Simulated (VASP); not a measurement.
# Si3N4 (Nierite): NMR shieldings, part 3 of 3

Wanted: the shieldings and field gradients at the nuclei of Si3N4 (Nierite). The cell has space group P31c. The start is a cell from a database of measured crystal structures.

VASP 6.6.1, plane waves and PAW; the level of theory is named at each step.

So far. Step 2 (Ground state): The cell has a gap of 4.01 eV on this mesh and a pressure of -5.2 GPa, which holds the misfit of the given cell and coordinates with this functional, and any error of cutoff, mesh and data sets. Forces of up to 4.4 eV/Å remain in these settings, which points to faulty coordinates in the entry.

### 3. Shielding tensors (continued)

Level of this step: chemical shifts by linear response (GIPAW), LDA; plane waves and PAW (Si, N) (VASP).

Parts of OUTCAR (step 3):

```text
 Found     10 irreducible k-points:

   k-points           NKPTS =     10   k-points in BZ     NKDIM =     10   number of bands    NBANDS=     80

   NELECT =     128.0000    total number of electrons

  Total      -13.5839531    -13.5839531     -8.2453290      0.0000000      0.0000000      0.0000000
  in kB      -74.0640915    -74.0640915    -44.9561920      0.0000000      0.0000000      0.0000000
  external PRESSURE =     -64.3614584 kB  Pullay stress =       0.0000000 kB

 POSITION                                       TOTAL-FORCE (eV/Angst)
 -----------------------------------------------------------------------------------
      6.14289      0.57967      2.71921        -1.727599      0.116046     -0.955391
      4.19155      5.03007      2.71921         0.763300     -1.554168     -0.955391
      1.31306      1.11495      2.71921         0.964299      1.438121     -0.955391
     -2.56944      5.60973      5.53296         0.964299     -1.438121     -0.955391
      2.26039      6.14502      5.53296        -1.727599     -0.116046     -0.955391
      0.30905      1.69462      5.53296         0.763300      1.554168     -0.955391
      1.58367      3.83912      3.88523        -0.000881     -1.351783      2.096532
     -0.23411      6.17663      3.88523         1.171119      0.675128      2.096532
     -1.34956      3.43363      3.88523        -1.170237      0.676655      2.096532
      2.53294      3.29106      1.07148        -1.170237     -0.676655      2.096532
      5.46617      2.88556      1.07148        -0.000881      1.351783      2.096532
      3.64839      0.54806      1.07148         1.171119     -0.675128      2.096532
      5.18780      0.30530      4.10807         1.246439     -3.779292      1.971349
      4.90670      4.34011      4.10807         2.649743      2.969094      1.971349
      1.55300      2.07927      4.10807        -3.896182      0.810198      1.971349
     -2.32950      4.64541      1.29432        -3.896182     -0.810198      1.971349
      1.30530      6.41939      1.29432         1.246439      3.779292      1.971349
      1.02420      2.38457      1.29432         2.649743     -2.969094      1.971349
      2.67698      4.12156      2.68995         2.318913      0.719975     -3.598759
      2.85713      0.25756      2.68995        -1.782973      1.648250     -3.598759
      6.11338      2.34557      2.68995        -0.535940     -2.368225     -3.598759
      2.23088      4.37912      5.50370        -0.535940      2.368225     -3.598759
     -1.20552      2.60313      5.50370         2.318913     -0.719975     -3.598759
     -1.02537      6.46713      5.50370        -1.782973     -1.648250     -3.598759
      3.88250      2.24156      0.75409        -0.000000     -0.000000      1.084984
     -0.00000      4.48312      3.56784        -0.000000     -0.000000      1.084984
      0.00000      0.00000      2.65055        -0.000000     -0.000000      0.373822
      0.00000      0.00000      5.46430        -0.000000     -0.000000      0.373822
 -----------------------------------------------------------------------------------
    total drift:                                0.000001      0.000002      0.009017

 Electric field gradients after diagonalization (V/A^2)
 (convention: |V_zz| > |V_xx| > |V_yy|)
----------------------------------------------------------------------
 ion       V_xx      V_yy      V_zz     asymmetry (V_yy - V_xx)/ V_zz
----------------------------------------------------------------------
   1      34.681     1.961   -36.641       0.893
   2      34.681     1.961   -36.641       0.893
   3      34.681     1.961   -36.641       0.893
   4      34.681     1.961   -36.641       0.893
   5      34.681     1.961   -36.641       0.893
   6      34.681     1.961   -36.641       0.893
   7      34.706     1.543   -36.249       0.915
   8      34.706     1.543   -36.249       0.915
   9      34.706     1.543   -36.249       0.915
  10      34.706     1.543   -36.249       0.915
  11      34.706     1.543   -36.249       0.915
  12      34.706     1.543   -36.249       0.915
  13      24.441     5.555   -29.996       0.630
  14      24.442     5.554   -29.996       0.630
  15      24.442     5.555   -29.996       0.630
  16      24.441     5.555   -29.996       0.630
  17      24.442     5.554   -29.996       0.630
  18      24.442     5.555   -29.996       0.630
  19      29.724    20.778   -50.503       0.177
  20      29.725    20.778   -50.503       0.177
  21      29.724    20.778   -50.503       0.177
  22      29.724    20.778   -50.503       0.177
  23      29.725    20.778   -50.503       0.177
  24      29.724    20.778   -50.503       0.177
  25      20.151    20.148   -40.299       0.000
  26      20.151    20.148   -40.299       0.000
  27      22.618    22.615   -45.233       0.000
  28      22.618    22.615   -45.233       0.000
----------------------------------------------------------------------

  ORBITAL MAGNETIC SUSCEPTIBILITY, excluding core contribution
 -------------------------------------------------------------
  Approximate magnetic susceptibility, pGv (10^-6 cm^3/mole)
     1       -195.988354          0.000000         -0.786219
     2          0.000000       -196.071761          0.000000
     3          0.177522          0.000000       -198.918481
 -------------------------------------------------------------
[...]
2       6.5836    340.6451     -5.1021           6.5836    351.3657     -5.1021
          3       4.0388     -1.4583    346.6781           4.0304     -1.4583    357.5335
          (     338.9410     36.4407     -0.0960 ) (     349.7052     36.5289     -0.0925 )

    7     1     369.0195      0.2205    -10.5757         379.7361      0.2205    -10.5385
          2     -13.2117    339.3764     -0.1185         -13.2117    350.0970     -0.1185
          3     -22.1956      2.3777    359.8891         -22.2040      2.3777    370.7444
          (     356.0950     44.6122      0.5201 ) (     366.8592     44.6390      0.5163 )

    8     1     341.1618     -2.8719      5.3899         351.8785     -2.8719      5.4271
          2     -16.3047    367.2335     -9.0993         -16.3047    377.9541     -9.0993
          3       9.0386    -20.4107    359.8895           9.0302    -20.4107    370.7448
          (     356.0950     44.6120      0.5201 ) (     366.8591     44.6681      0.5167 )

    9     1     352.4119     22.8001      5.1851         363.1285     22.8001      5.2223
          2       9.3678    355.9831      9.2182           9.3678    366.7037      9.2182
          3      13.1566     18.0330    359.8890          13.1482     18.0330    370.7444
          (     356.0947     44.6128      0.5201 ) (     366.8589     44.6630      0.5176 )

   10     1     352.4119    -22.8001      5.1851         363.1285    -22.8001      5.2223
          2      -9.3678    355.9831     -9.2182          -9.3678    366.7037     -9.2182
          3      13.1566    -18.0330    359.8890          13.1482    -18.0330    370.7444
          (     356.0947     44.6128      0.5201 ) (     366.8589     44.6630      0.5176 )

   11     1     369.0195     -0.2205    -10.5757         379.7361     -0.2205    -10.5385
          2      13.2117    339.3764      0.1185          13.2117    350.0970      0.1185
          3     -22.1956     -2.3777    359.8891         -22.2040     -2.3777    370.7444
          (     356.0950     44.6122      0.5201 ) (     366.8592     44.6390      0.5163 )

   12     1     341.1618      2.8719      5.3899         351.8785      2.8719      5.4271
          2      16.3047    367.2335      9.0993          16.3047    377.9541      9.0993
          3       9.0386     20.4107    359.8895           9.0302     20.4107    370.7448
          (     356.0950     44.6120      0.5201 ) (     366.8591     44.6681      0.5167 )

   13     1      77.9623     -4.3676      4.0744          88.6790     -4.3676      4.1117
          2      -1.2894    115.1970      1.6698          -1.2894    125.9175      1.6698
          3      -1.0393     -4.9348     93.9899          -1.0477     -4.9348    104.8452
          (      95.7164     37.9217      0.1384 ) (     106.4806     37.9281      0.1311 )

   14     1     103.4373     15.9974     -3.4833         114.1539     15.9974     -3.4461
          2      19.0752     89.7210      2.6925          19.0752    100.4416      2.6925
          3       4.7934      1.5680     93.9908           4.7850      1.5680    104.8461
          (      95.7164     37.9191      0.1383 ) (     106.4805     37.9182      0.1315 )

   15     1     108.3365    -16.2477     -0.5902         119.0532    -16.2477     -0.5529
          2     -13.1697     84.8192     -4.3634         -13.1697     95.5398     -4.3634
          3      -3.7539      3.3663     93.9914          -3.7623      3.3663    104.8467
          (      95.7157     37.9221      0.1382 ) (     106.4799     37.9164      0.1310 )

   16     1     108.3365     16.2477     -0.5902         119.0532     16.2477     -0.5529
          2      13.1697     84.8192      4.3634          13.1697     95.5398      4.3634
          3      -3.7539     -3.3663     93.9914          -3.7623     -3.3663    104.8467
          (      95.7157     37.9221      0.1382 ) (     106.4799     37.9164      0.1310 )

   17     1      77.9623      4.3676      4.0744          88.6790      4.3676      4.1117
          2       1.2894    115.1970     -1.6698           1.2894    125.9175     -1.6698
          3      -1.0393      4.9348     93.9899          -1.0477      4.9348    104.8452
          (      95.7164     37.9217      0.1384 ) (     106.4806     37.9281      0.1311 )

   18     1     103.4373    -15.9974     -3.4833         114.1539    -15.9974     -3.4461
          2     -19.0752     89.7210     -2.6925         -19.0752    100.4416     -2.6925
          3       4.7934     -1.5680     93.9908           4.7850     -1.5680    104.8461
          (      95.7164     37.9191      0.1383 ) (     106.4805     37.9182      0.1315 )

   19     1     105.2567     -8.2413     16.9160         115.9734     -8.2413     16.9532
          2     -10.9056    114.2998     -3.3357         -10.9056    125.0204     -3.3357
          3      18.8153     -2.0999     99.6756          18.8069     -2.0999    110.5309
          (     106.4107     43.3551     -0.1330 ) (     117.1749     43.3384     -0.1325 )

   20     1     103.7474     10.0350     -5.5698         114.4641     10.0350     -5.5325
          2       7.3695    115.8095     16.3174           7.3695    126.5301     16.3174
          3      -7.5887     17.3454     99.6760          -7.5971     17.3454    110.5314
          (     106.4110     43.3561     -0.1329 ) (     117.1752     43.3097     -0.1312 )

   21     1     120.3296      2.2038    -11.3464         131.0462      2.2038    -11.3091
          2      -0.4612     99.2251    -12.9820          -0.4612    109.9457    -12.9820
          3     -11.2262    -15.2446     99.6750         -11.2346    -15.2446    110.5304
          (     106.4099     43.3555     -0.1330 ) (     117.1741     43.2970     -0.1328 )

   22     1     120.3296     -2.2038    -11.3464         131.0462     -2.2038    -11.3091
          2       0.4612     99.2251     12.9820           0.4612    109.9457     12.9820
          3     -11.2262     15.2446     99.6750         -11.2346     15.2446    110.5304
    [... 27 further lines ...]
   28     1      88.2200      4.9948      0.0004          98.9366      4.9948      0.0376
          2      -4.9950     88.2193     -0.0002          -4.9950     98.9399     -0.0002
          3       0.0006     -0.0004    126.8194          -0.0078     -0.0004    137.6747
          (     101.0862     38.6001      1.0000 ) (     111.8504     38.7381      0.9998 )
 ------------------------------------------------------------------------------------------

[... 8 parts as in an earlier step ...]

[... 1 further part left out ...]
```

The atoms bear forces, and field gradients depend strongly on their positions.

This step gave:

```yaml
free_energy_toten: -247.1016 eV
fermi_energy: 6.222 eV
pressure: -6.436 GPa
gap_on_the_k_mesh: 4.003 eV
least_direct_gap_on_the_k_mesh: 4.003 eV
```

Valence and core; the G = 0 term is that of a spherical sample. NMR shielding, by row:

```
atom  isotropic shielding (ppm)  span (ppm)     skew  isotropic shielding without the G = 0 term (ppm)
 Si1                      349.7        36.5   -0.092                                             338.9
 Si2                      349.7       36.53  -0.0925                                             338.9
 Si3                      349.7       36.49  -0.0926                                             338.9
 Si4                      349.7       36.49  -0.0926                                             338.9
 Si5                      349.7        36.5   -0.092                                             338.9
 Si6                      349.7       36.53  -0.0925                                             338.9
 Si7                      366.9       44.64   0.5163                                             356.1
 Si8                      366.9       44.67   0.5167                                             356.1
 Si9                      366.9       44.66   0.5176                                             356.1
Si10                      366.9       44.66   0.5176                                             356.1
Si11                      366.9       44.64   0.5163                                             356.1
Si12                      366.9       44.67   0.5167                                             356.1
 N13                      106.5       37.93   0.1311                                             95.72
 N14                      106.5       37.92   0.1315                                             95.72
 N15                      106.5       37.92    0.131                                             95.72
 N16                      106.5       37.92    0.131                                             95.72
 N17                      106.5       37.93   0.1311                                             95.72
 N18                      106.5       37.92   0.1315                                             95.72
 N19                      117.2       43.34  -0.1325                                             106.4
 N20                      117.2       43.31  -0.1312                                             106.4
 N21                      117.2        43.3  -0.1328                                             106.4
 N22                      117.2        43.3  -0.1328                                             106.4
 N23                      117.2       43.34  -0.1325                                             106.4
 N24                      117.2       43.31  -0.1312                                             106.4
 N25                      114.8       18.19   0.9995                                             104.1
 N26                      114.8       18.19   0.9995                                             104.1
 N27                      111.8       38.74   0.9998                                             101.1
 N28                      111.8       38.74   0.9998                                             101.1
```

Electric field gradients, by row:

```
atom  Vxx (V/Å²)  Vyy (V/Å²)  Vzz (V/Å²)  asymmetry
 Si1       34.68       1.961      -36.64      0.893
 Si2       34.68       1.961      -36.64      0.893
 Si3       34.68       1.961      -36.64      0.893
 Si4       34.68       1.961      -36.64      0.893
 Si5       34.68       1.961      -36.64      0.893
 Si6       34.68       1.961      -36.64      0.893
 Si7       34.71       1.543      -36.25      0.915
 Si8       34.71       1.543      -36.25      0.915
 Si9       34.71       1.543      -36.25      0.915
Si10       34.71       1.543      -36.25      0.915
Si11       34.71       1.543      -36.25      0.915
Si12       34.71       1.543      -36.25      0.915
 N13       24.44       5.555         -30       0.63
 N14       24.44       5.554         -30       0.63
 N15       24.44       5.555         -30       0.63
 N16       24.44       5.555         -30       0.63
 N17       24.44       5.554         -30       0.63
 N18       24.44       5.555         -30       0.63
 N19       29.72       20.78       -50.5      0.177
 N20       29.73       20.78       -50.5      0.177
 N21       29.72       20.78       -50.5      0.177
 N22       29.72       20.78       -50.5      0.177
 N23       29.73       20.78       -50.5      0.177
 N24       29.72       20.78       -50.5      0.177
 N25       20.15       20.15       -40.3          0
 N26       20.15       20.15       -40.3          0
 N27       22.62       22.61      -45.23          0
 N28       22.62       22.61      -45.23          0
```

### 4. Results

```json
{"Si, isotropic shielding": "349.7, 366.9 ppm", "N, isotropic shielding": "106.5, 111.8, 114.8, 117.2 ppm"}
```

What this shows: At LDA the isotropic shieldings are Si 349.7, 366.9 ppm; N 106.5, 111.8, 114.8, 117.2 ppm. The widest tensor is that of Si8, with a span (largest less smallest principal value) of 44.7 ppm. The largest field gradient is Vzz = -50.5 V/Å² at N19. Shifts were not obtained, since a shift is the shielding of a reference compound, computed alike, less these values; differences between sites of one element need no reference, and the more shielded site has the lower shift. The G = 0 term is the part set by the sample's shape, taken here for a sphere. No finer mesh was run. The cell has space group P31c. The given cell is kept, although it stands at -6.4 GPa at LDA and ENCUT = 520 eV, which holds the mismatch of the given cell with this functional and any basis-set error. The atoms weren't relaxed and carry forces of up to 4.4 eV/Å at LDA in the first shielding run, so the numbers belong to the given coordinates, and a relaxation would change them. So large a force or stress means that the entry has faulty coordinates, and the values can't be taken for those of the compound.

Run times and hardware (VASP, LDA, Si3N4, 28 atoms, k-mesh 3×3×4, cutoff 520 eV), all on 8 MPI ranks of Intel Xeon Platinum 8259CL at 2.50GHz (Skylake/Cascade Lake), shared host:

| run | wall time |
| --- | --- |
| SCF | 63 s |
| NMR shieldings and field gradients | 32 min |

[Lines on the potential files, build, host, timing and source positions are cut from VASP's logs without a mark.]

[Logs are printed without paths, hosts, clocks, repeated set-up lines and the standing remarks that a program may print on its own settings, such as how far it seeks lower states.]

[Hosts, paths, dates, database ids (printed as entryN), source tags and the programs' standing remarks are cut or masked in the printed files.]
